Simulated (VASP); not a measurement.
# CdPt (P4/mmm) in VASP: density of states with PBEsol

Aim: the density of states of CdPt with PBEsol.

All numbers are computed with VASP 6.6.1; they aren't measurements. Logs are shortened: lines on timing, memory, paths and dates and some standing lists are left out, and cuts for length are marked.

**1. Starting point**

It takes space group P4/mmm (No. 123, tetragonal). The conventional cell has a = 2.985 Å, b = 2.985 Å, c = 3.846 Å, α = 90.00°, β = 90.00°, γ = 90.00°. Around Cd (site symmetry 4/mmm) lie 8 Pt at 2.86 Å and 4 Cd at 2.99 Å. Pt (site symmetry 4/mmm) is surrounded by 8 Cd at 2.86 Å and 4 Pt at 2.99 Å.

The cell comes from a database or a generator and needn't be the stable form of this composition.

**2. Density of states, PBEsol**

POSCAR reads:

```
CdPt
1.0
    2.9854560000      0.0000000000      0.0000000000
    0.0000000000      2.9854560000      0.0000000000
    0.0000000000      0.0000000000      3.8460530000
Cd Pt
1 1
Direct
    0.0000000000      0.0000000000      0.0000000000
    0.5000000000      0.5000000000      0.5000000000
```

INCAR.step1 reads:

```
SYSTEM = CdPt
PREC = Accurate ; ENCUT = 520
EDIFF = 1E-7 ; ISMEAR = 1
SIGMA = 0.15 ; LREAL = .FALSE.
LASPH = .TRUE. ; NELM = 100
ALGO = Normal ; ISIF = 2
LWAVE = .FALSE. ; LCHARG = .TRUE.
LMAXMIX = 4 ; GGA = PS
NBANDS = 18
```

KPOINTS.step1 reads:

```
Automatic mesh
0
G
  9 9 7
  0 0 0
```

INCAR.step2 reads:

```
SYSTEM = CdPt
PREC = Accurate ; ENCUT = 520
EDIFF = 1E-7 ; ISMEAR = -5
SIGMA = 0.15 ; LREAL = .FALSE.
LASPH = .TRUE. ; NELM = 100
ALGO = Normal ; ISIF = 2
LWAVE = .FALSE. ; LCHARG = .FALSE.
LMAXMIX = 4 ; GGA = PS
LORBIT = 11 ; NEDOS = 1001
ICHARG = 11
```

KPOINTS.step2 reads:

```
Automatic mesh
0
G
  14 14 11
  0 0 0
```

Potentials or basis: VASP PAW PBE potentials, release 64 (Cd, Pt).

Command:

```sh
cat potpaw_PBE.64/Cd/POTCAR potpaw_PBE.64/Pt/POTCAR > POTCAR
cp INCAR.step1 INCAR
cp KPOINTS.step1 KPOINTS
mpirun -np 1 vasp_std > vasp.out
cp INCAR.step2 INCAR
cp KPOINTS.step2 KPOINTS
mpirun -np 1 vasp_std > vasp.out
```

OUTCAR:

```text
SYSTEM = CdPt
   PREC = Accurate
   ENCUT = 520
   EDIFF = 1E-7
   ISMEAR = -5
   LREAL = .FALSE.
   LASPH = .TRUE.
   NELM = 100
   ISIF = 2
   GGA = PS
   LORBIT = 11
   ICHARG = 11

 ion  position               nearest neighbor table
   1  0.000  0.000  0.000-   2 2.86   2 2.86   2 2.86   2 2.86   2 2.86   2 2.86   2 2.86   2 2.86

   2  0.500  0.500  0.500-   1 2.86   1 2.86   1 2.86   1 2.86   1 2.86   1 2.86   1 2.86   1 2.86

  LATTYP: Found a simple tetragonal cell.
 ALAT       =     2.9854560000
 C/A-ratio  =     1.2882631665

  Lattice vectors:

 A1 = (   2.9854560000,   0.0000000000,   0.0000000000)
 A2 = (   0.0000000000,   2.9854560000,   0.0000000000)
 A3 = (   0.0000000000,   0.0000000000,   3.8460530000)

Analysis of symmetry for initial positions (statically):
=====================================================================
 Subroutine PRICEL returns:
 Original cell was already a primitive cell.

 Routine SETGRP: Setting up the symmetry group for a
 simple tetragonal supercell.

 Subroutine GETGRP returns: Found 16 space group operations
 (whereof 16 operations were pure point group operations)
 out of a pool of 16 trial point group operations.

The static configuration has the point symmetry D_4h.

Analysis of symmetry for dynamics (positions and initial velocities):
=====================================================================
 Subroutine PRICEL returns:
 Original cell was already a primitive cell.

 Routine SETGRP: Setting up the symmetry group for a
 simple tetragonal supercell.

 Subroutine GETGRP returns: Found 16 space group operations
 (whereof 16 operations were pure point group operations)
 out of a pool of 16 trial point group operations.

The dynamic configuration has the point symmetry D_4h.

 Subroutine INISYM returns: Found 16 space group operations
 (whereof 16 operations are pure point group operations),
 and found     1 'primitive' translations

----------------------------------------------------------------------------------------

                                     Primitive cell

  volume of cell :      34.2797

  direct lattice vectors                    reciprocal lattice vectors
     2.985456000  0.000000000  0.000000000     0.334957206  0.000000000  0.000000000
     0.000000000  2.985456000  0.000000000     0.000000000  0.334957206  0.000000000
     0.000000000  0.000000000  3.846053000     0.000000000  0.000000000  0.260006817

  length of vectors
     2.985456000  2.985456000  3.846053000     0.334957206  0.334957206  0.260006817

  position of ions in fractional coordinates (direct lattice)
     0.000000000  0.000000000  0.000000000
     0.500000000  0.500000000  0.500000000

  ion indices of the primitive-cell ions
   primitive index   ion index
                 1           1
                 2           2

----------------------------------------------------------------------------------------

 KPOINTS: Automatic mesh

Automatic generation of k-mesh.
 Grid dimensions read from file:
 generate k-points for:   14   14   11

 Generating k-lattice:

  Cartesian coordinates                     Fractional coordinates (reciprocal lattice)
     0.023925515  0.000000000  0.000000000     0.071428571  0.000000000  0.000000000
     0.000000000  0.023925515  0.000000000     0.000000000  0.071428571  0.000000000
     0.000000000  0.000000000  0.023636983     0.000000000  0.000000000  0.090909091

  Length of vectors
     0.023925515  0.023925515  0.023636983

  Shift w.r.t. Gamma in fractional coordinates (k-lattice)
     0.000000000  0.000000000  0.000000000

 TETIRR: Found   3241 inequivalent tetrahedra from    12936

 Subroutine IBZKPT returns following result:
 ===========================================

 Found    216 irreducible k-points:

 Following reciprocal coordinates:
            Coordinates               Weight
  0.000000  0.000000  0.000000      1.000000
  0.071429  0.000000  0.000000      4.000000
  0.142857  0.000000  0.000000      4.000000
  0.214286  0.000000  0.000000      4.000000
  0.285714  0.000000  0.000000      4.000000
  0.357143  0.000000  0.000000      4.000000
[... 16 lines left out ...]
  0.285714  0.214286  0.000000      8.000000
  0.357143  0.214286  0.000000      8.000000
 [... further k-points ...]
   k-points           NKPTS =    216   k-points in BZ     NKDIM =    216   number of bands    NBANDS=     15
   number of dos      NEDOS =   1001   number of ions     NIONS =      2
   total plane-waves  NPLWV =  17280
   dimension x,y,z NGX =    24 NGY =   24 NGZ =   30
   dimension x,y,z NGXF=    48 NGYF=   48 NGZF=   60
   ions per type =               1   1
   NGX,Y,Z   is equivalent  to a cutoff of  13.36, 13.36, 12.97 a.u.
   NGXF,Y,Z  is equivalent  to a cutoff of  26.73, 26.73, 25.94 a.u.
 SYSTEM =  CdPt
   PREC   = accura    normal or accurate (medium, high low for compatibility)
   ISTART =      0    job   : 0-new  1-cont  2-samecut
   ICHARG =     11    charge: 1-file 2-atom 10-const
   ISPIN  =      1    spin polarized calculation?
   LNONCOLLINEAR =      F non collinear calculations
   LSORBIT =      F    spin-orbit coupling
   LASPH  =      T    aspherical Exc in radial PAW
   ENCUT  =  520.0 eV  38.22 Ry    6.18 a.u.   5.55  5.55  7.15*2*pi/ulx,y,z
   NELM   =    100;   NELMIN=  2; NELMDL=  0     # of ELM steps
   EDIFF  = 0.1E-06   stopping-criterion for ELM
   LREAL  =      F    real-space projection
   EDIFFG = 0.1E-05   stopping-criterion for IOM
   NSW    =      0    number of steps for IOM
   IBRION =     -1    ionic relax: 0-MD 1-quasi-New 2-CG
   NFREE  =      0    steps in history (QN), initial steepest desc. (CG)
   ISIF   =      2    stress and relaxation
   ISYM   =      2    0-nonsym 1-usesym 2-fastsym
   POTIM  = 0.5000    time-step for ionic-motion
   TEBEG  =    0.0;   TEEND  =   0.0 temperature during run
   PSTRESS=    0.0 pullay stress
   NELECT =      22.0000    total number of electrons
   NUPDOWN=      -1.0000    fix difference up-down
   EMIN   =  10.00;   EMAX   =-10.00  energy-range for DOS
   EFERMI =   0.00;   METHOD = LEGACY
   ISMEAR =    -5;   SIGMA  =   0.15  broadening in eV -4-tet -1-fermi 0-gaus
   EFERMI_NEDOS =   21; number of points for ismear=-14 and -15
   IALGO  =     38    algorithm
   IMIX   =      4    mixing-type and parameters
     AMIX     =   0.40;   BMIX     =  1.00
     AMIX_MAG =   1.60;   BMIX_MAG =  1.00
  volume/ion in A,a.u.               =      17.14       115.67
  Fermi-wavevector in a.u.,A,eV,Ry     =   1.412115  2.668511 27.130968  1.994070
  Thomas-Fermi vector in A             =   2.533897
   LORBIT       =     11    0 simple, 1 ext, 2 COOP (PROOUT), +10 PAW based schemes
   GGA     = PS    functional components
   LHFCALC =     F    Hartree Fock is set to
   AEXX    =    0.0000 exact exchange contribution
   IVDW    =     0    specifies the selected vdW correction
   LEPSILON=     F    determine dielectric tensor
   LRPA    =     F    only Hartree local field effects (RPA)
 non-spin polarized calculation
 Fermi weights with tetrahedron method with Bloechl corrections
  energy-cutoff  :      520.00
  volume of cell :       34.28
 maximum number of plane-waves:       938
 NGX is ok and might be reduce to    24

 number of electron      22.0000004 magnetization

 Free energy of the ion-electron system (eV)
  ---------------------------------------------------
  ext. energy  EPLUGINS =         0.00000000
  ---------------------------------------------------
  free energy    TOTEN  =        -8.77536815 eV

  energy without entropy =       -8.77536815  energy(sigma->0) =       -8.77536815

 E-fermi :   6.2594     XC(G=0): -12.6616

 val. band max:        6.4273403323   @ k =   0.5000   0.1429   0.3636
 cond. band min:       6.2707813822   @ k =   0.3571   0.1429   0.4545
 fundamental gap:     -0.1565589501
 Fermi energy:         6.2593676002

 k-point     1 :       0.0000    0.0000    0.0000
  band No.  band energies     occupation
      1      -3.1735      2.00000
      2      -3.0389      2.00000
      3      -2.7826      2.00000
      4      -1.9176      2.00000
      5      -1.9176      2.00000
      6      -1.6076      2.00000
      7       2.3627      2.00000
      8       2.9016      2.00000
      9       4.9497      2.00000
     10       4.9497      2.00000
     11       5.4528      2.00000
     12       8.0611      0.00000
     13      13.6191      0.00000
     14      14.8251      0.00000
     15      14.8251      0.00000

 k-point     2 :       0.0714    0.0000    0.0000
  band No.  band energies     occupation
      1      -3.0763      2.00000
      2      -2.9967      2.00000
      3      -2.7487      2.00000
      4      -1.9429      2.00000
      5      -1.9082      2.00000
      6      -1.6287      2.00000
      7       2.4071      2.00000
      8       2.9256      2.00000
      9       4.7070      2.00000
     10       4.9398      2.00000
     11       5.3694      2.00000
     12       8.4152      0.00000
     13      13.2237      0.00000
     14      14.5832      0.00000
     15      15.0265      0.00000

 k-point     3 :       0.1429    0.0000    0.0000
  band No.  band energies     occupation
      1      -2.9582      2.00000
      2      -2.7187      2.00000
      3      -2.6418      2.00000
      4      -2.0128      2.00000
      5      -1.8814      2.00000
      6      -1.6874      2.00000
      7       2.5006      2.00000
      8       3.0267      2.00000
      9       4.1880      2.00000
     10       4.9119      2.00000
     11       5.1474      2.00000
     12       9.2684      0.00000
     13      12.0176      0.00000
     14      14.3649      0.00000
     15      15.6034      0.00000

 k-point     4 :       0.2143    0.0000    0.0000
  band No.  band energies     occupation
      1      -2.8673      2.00000
      2      -2.4862      2.00000
      3      -2.1799      2.00000
      4      -2.1117      2.00000
      5      -1.8423      2.00000
      6      -1.7707      2.00000
      7       2.5615      2.00000
      8       3.2456      2.00000
      9       3.6378      2.00000
     10       4.8523      2.00000
     11       4.8709      2.00000
     12      10.3758      0.00000
     13      10.4926      0.00000
     14      14.2865      0.00000
     15      16.4923      0.00000
[... 307 lines left out ...]
 k-point    22 :       0.2143    0.2143    0.0000
  band No.  band energies     occupation
      1      -2.4313      2.00000
      2      -2.4016      2.00000
      3      -2.2615      2.00000
      4      -2.2082      2.00000
      5      -2.0264      2.00000
      6      -1.0348      2.00000
      7       3.2030      2.00000
      8       3.3513      2.00000
      9       3.5219      2.00000
     10       4.2471      2.00000
     11       4.5871      2.00000
     12      11.6030      0.00000
     13      11.6244      0.00000
     14      11.8214      0.00000
     15      15.1826      0.00000

 k-point    23 :       0.2857    0.2143    0.0000
  band No.  band energies     occupation
      1      -2.4191      2.00000
      2      -2.3088      2.00000
      3      -2.3063      2.00000
      4      -2.2017      2.00000
      5      -2.0834      2.00000
      6      -0.3774      2.00000
      7       3.3406      2.00000
      8       3.4092      2.00000
      9       3.4681      2.00000
     10       4.1766      2.00000
     11       4.5247      2.00000
     12      10.0185      0.00000
     13      12.2967      0.00000
     14      12.7706      0.00000
     15      15.3342      0.00000

 k-point    24 :       0.3571    0.2143    0.0000
  band No.  band energies     occupation
      1      -2.4929      2.00000
      2      -2.4076      2.00000
      3      -2.2848      2.00000
      4      -2.1193      2.00000
      5      -2.0219      2.00000
      6       0.4283      2.00000
      7       3.2268      2.00000
      8       3.2962      2.00000
      9       3.4060      2.00000
     10       4.5016      2.00000
     11       4.5286      2.00000
     12       8.6094      0.00000
     13      13.0737      0.00000
     14      13.8628      0.00000
     15      15.6213      0.00000

 [... further k-points ...]
[... 5 lines left out ...]
  --------------------------------------------------------------------------------------
  -------------------------------------------------------------------------------------
  Total       -0.8412600     -0.8412600     -0.7843122      0.0000000     -0.0000000      0.0000000
  in kB      -39.3191597    -39.3191597    -36.6575057      0.0000000     -0.0000000      0.0000000
  external PRESSURE =     -38.4319417 kB  Pullay stress =       0.0000000 kB

 VOLUME and BASIS-vectors are now :
 -----------------------------------------------------------------------------
  energy-cutoff  :      520.00
  volume of cell :       34.28
      direct lattice vectors                 reciprocal lattice vectors
     2.985456000  0.000000000  0.000000000     0.334957206  0.000000000  0.000000000
     0.000000000  2.985456000  0.000000000     0.000000000  0.334957206  0.000000000
     0.000000000  0.000000000  3.846053000     0.000000000  0.000000000  0.260006817

 POSITION                                       TOTAL-FORCE (eV/Angst)
 -----------------------------------------------------------------------------------
      0.00000      0.00000      0.00000         0.000000      0.000000      0.000000
      1.49273      1.49273      1.92303         0.000000      0.000000      0.000000
 -----------------------------------------------------------------------------------
    total drift:                                0.000000      0.000000     -0.000000

  FREE ENERGIE OF THE ION-ELECTRON SYSTEM (eV)
  ---------------------------------------------------
  free  energy   TOTEN  =        -8.7753681508 eV

  energy  without entropy=       -8.7753681508  energy(sigma->0) =       -8.77536815

 total charge

# of ion       s       p       d       tot
------------------------------------------
    1        0.475   0.387   9.517  10.379
    2        0.588   0.422   8.168   9.178
--------------------------------------------------
tot          1.063   0.809  17.685  19.557
```

It took 95 s on 1 thread of Intel Xeon 8259CL, shared host; peak memory 0.25 GiB.

Results:

* Valence electrons inside the program's atomic spheres: Cd 10.38; Pt 9.18

States per cell in windows of 1 eV (zero at the Fermi level; states under -8 eV left out):
```
from (eV)  total  Pt2_d  Cd1_d  Pt2_p  Pt2_s  Cd1_s  Cd1_p
     -8.0   1.09   0.01   0.85   0.01   0.05   0.04   0.01
     -7.0   0.39   0.03   0.05   0.02   0.07   0.07   0.02
     -6.0   0.64   0.15   0.05   0.04   0.07   0.11   0.03
     -5.0   1.09   0.53   0.09   0.03   0.06   0.09   0.05
     -4.0   2.88   2.06   0.13   0.06   0.07   0.03   0.11
     -3.0   2.41   1.82   0.10   0.08   0.02   0.02   0.08
     -2.0   3.45   2.89   0.13   0.06   0.06   0.02   0.04
     -1.0   0.76   0.46   0.03   0.07   0.04   0.02   0.04
      0.0   0.49   0.21   0.02   0.06   0.03   0.02   0.04
      1.0   0.71   0.29   0.03   0.08   0.06   0.03   0.07
      2.0   0.50   0.14   0.02   0.07   0.05   0.04   0.05
      3.0   0.62   0.14   0.03   0.07   0.11   0.08   0.05
      4.0   0.73   0.13   0.04   0.09   0.09   0.12   0.07
      5.0   0.73   0.11   0.04   0.09   0.10   0.10   0.08
      6.0   0.67   0.09   0.04   0.10   0.07   0.08   0.08
      7.0   0.73   0.09   0.04   0.12   0.06   0.07   0.11
```

Caveat: the PAW data sets were made with another functional, which shifts forces and pressure a little; tetrahedron occupations give inexact forces and stress in metals. The run has no spin-orbit coupling, so splittings on Pt are missing.
